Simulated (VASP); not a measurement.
# CdTe, band structure: which settings are enough?

CdTe, F-43m (no. 216), 2 atoms in the cell. R2SCAN; PAW potentials Te, Cd (PBE set). VASP 6.6.1.

Wanted: band energies at the path's corners within 0.02 eV; smallest gap over path and mesh within 0.01 eV.

What the run is for: bands; Accuracy asked: standard; Route: KPOINTS_OPT.

Band energies at the path's corners: counted from the valence top.

POSCAR:
```
CdTe
1.0
    0.0000000000      3.2050000000      3.2050000000
    3.2050000000      0.0000000000      3.2050000000
    3.2050000000      3.2050000000      0.0000000000
Te Cd
1 1
Direct
    0.7500000000      0.7500000000      0.7500000000
    0.0000000000      0.0000000000      0.0000000000
```

The series start from Plane-wave cutoff (eV): 320; k-point mesh: 5 × 5 × 5; k points a path segment: 12; Electronic threshold (eV): 1e-6; Precision mode (PREC): Accurate; Bands in all (NBANDS): 21; Aspherical gradient terms in the spheres (LASPH): yes. Each series keeps the choices made before it, and each single choice may use up half of a tolerance.

## Plane-wave cutoff (eV)

| Plane-wave cutoff (eV) | Band energies at the path's corners, largest deviation (eV) | Smallest gap over path and mesh (eV) | Time (s) |
|---|---|---|---|
| 220 | 0.025 | 1.390 | 176 |
| 280 | 0.007 | 1.373 | 322 |
| 320 | 0.007 | 1.373 | 285 |
| 360 | 0.004 | 1.375 | 334 |
| 440 | 0.001 | 1.379 | 406 |
| 550 (reference) | 0.000 | 1.379 | 652 |

Chosen: 360, the loosest value from which every tighter one stays within half of the tolerance.

## k-point mesh

| k-point mesh | Band energies at the path's corners, largest deviation (eV) | Smallest gap over path and mesh (eV) | Time (s) |
|---|---|---|---|
| 2 × 2 × 2 | 0.185 | 1.278 | 252 |
| 3 × 3 × 3 | 0.054 | 1.350 | 284 |
| 4 × 4 × 4 | 0.017 | 1.370 | 310 |
| 5 × 5 × 5 | 0.006 | 1.375 | 334 |
| 6 × 6 × 6 | 0.002 | 1.377 | 344 |
| 8 × 8 × 8 (reference) | 0.000 | 1.379 | 464 |

Chosen: 5 × 5 × 5.

Also changed on the way: k points a path segment: 5.

## All choices together

| Input | Band energies at the path's corners, largest deviation (eV) | Smallest gap over path and mesh (eV) | Time (s) |
|---|---|---|---|
| the program's defaults (naive) | 0.027 | 1.360 | 65 |
| chosen settings | 0.008 | 1.375 | 201 |
| reference settings throughout | 0.000 | 1.382 | 1804 |

The chosen settings stay within the tolerance of the reference run, but the reference itself isn't shown to be converged in: Electronic threshold (eV), Bands in all (NBANDS).

## The input

INCAR:
```
SYSTEM = CdTe
  ALGO = Normal
  EDIFF = 1E-6
  EFERMI = MIDGAP
  ENCUT = 360
  GGA_COMPAT = .False.
  ISMEAR = 0
  LASPH = .True.
  LCHARG = .False.
  LMIXTAU = .True.
  LREAL = .False.
  LWAVE = .False.
  METAGGA = R2SCAN
  NBANDS = 21
  NELM = 120
  PREC = Accurate
  SIGMA = 0.03
```

KPOINTS:
```
Automatic mesh
0
Gamma
  5 5 5
  0 0 0
```

KPOINTS_OPT:
```
path GXWKGLUWLK,UX
5
line-mode
reciprocal
 0.0000000000  0.0000000000  0.0000000000  G
 0.5000000000  0.0000000000  0.5000000000  X

 0.5000000000  0.0000000000  0.5000000000  X
 0.5000000000  0.2500000000  0.7500000000  W

 0.5000000000  0.2500000000  0.7500000000  W
 0.3750000000  0.3750000000  0.7500000000  K

 0.3750000000  0.3750000000  0.7500000000  K
 0.0000000000  0.0000000000  0.0000000000  G

 0.0000000000  0.0000000000  0.0000000000  G
 0.5000000000  0.5000000000  0.5000000000  L

 0.5000000000  0.5000000000  0.5000000000  L
 0.6250000000  0.2500000000  0.6250000000  U

 0.6250000000  0.2500000000  0.6250000000  U
 0.5000000000  0.2500000000  0.7500000000  W

 0.5000000000  0.2500000000  0.7500000000  W
 0.5000000000  0.5000000000  0.5000000000  L

 0.5000000000  0.5000000000  0.5000000000  L
 0.3750000000  0.3750000000  0.7500000000  K

 0.6250000000  0.2500000000  0.6250000000  U
 0.5000000000  0.0000000000  0.5000000000  X
```

Commands:
```
cat potpaw_PBE.64/Te/POTCAR potpaw_PBE.64/Cd/POTCAR > POTCAR
mpirun -np 1 vasp_std > vasp.out
```

Limits: r2SCAN gaps are mostly well below measured ones; spin-orbit coupling is off, though it shifts bands of the heavy elements by a tenth of an eV or more.

The chosen input took VASP 6.6.1 201 s on 1 core (AMD EPYC 7R43 (Zen 3)), a shared host.

## An input that fails: fixed density asked without a density file (and a path of k points in place of the mesh)

VASP's message: ERROR: charge density could not be read from file CHGCAR for ICHARG>10.

Changes against the starting input:
```
- NELM = 120
+ NELM = 78
+ ICHARG = 11
```
